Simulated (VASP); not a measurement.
SnSeS: equation of state with LDA

Crystal: SnSeS.

```
CELL_PARAMETERS angstrom
3.71702 0.00000 0.00000
-1.85851 3.21903 0.00000
0.00000 0.00000 5.79898
ATOMIC_POSITIONS crystal
Sn 0.33333 0.66667 0.00814
Se 0.00000 0.00000 0.73329
S 0.66667 0.33333 0.25857
```

The cell comes from a database or a generator and needn't be the stable form of this composition.

```json
{
  "Program": "VASP 6.6.1",
  "Task": "equation of state",
  "Functional": "LDA",
  "Potentials or basis": "VASP PAW LDA potentials, release 64 (Sn_d, Se, S)",
  "Cutoff": "520 eV",
  "k mesh": "8 × 8 × 4",
  "Occupations": "gaussian, width 0.02 eV",
  "Spin": "no spin polarisation",
  "Ladder": "gaps",
  "Further INCAR settings": "ALGO = Normal; EDIFF = 1e-06"
}
```

- Equilibrium volume: 23.14 Å³/atom
- Bulk modulus at fixed shape and positions: 81 GPa
- Pressure derivative of the bulk modulus: 4.7 (rough: it moves with the points fitted)

Energy against volume, from the lowest point:
```csv
volume (Å³/atom),energy (meV/atom)
22.204,10.21
22.666,2.49
23.129,0.00
23.591,2.17
24.054,8.49
```

All runs of the series together: 100 s on 1 thread of AMD EPYC 9R14 (Zen 4), with other jobs on the host.

Caveat: the cell was scaled at fixed shape and fractional positions, which overstates the stiffness of a crystal with free parameters, most of all of layers and chains.
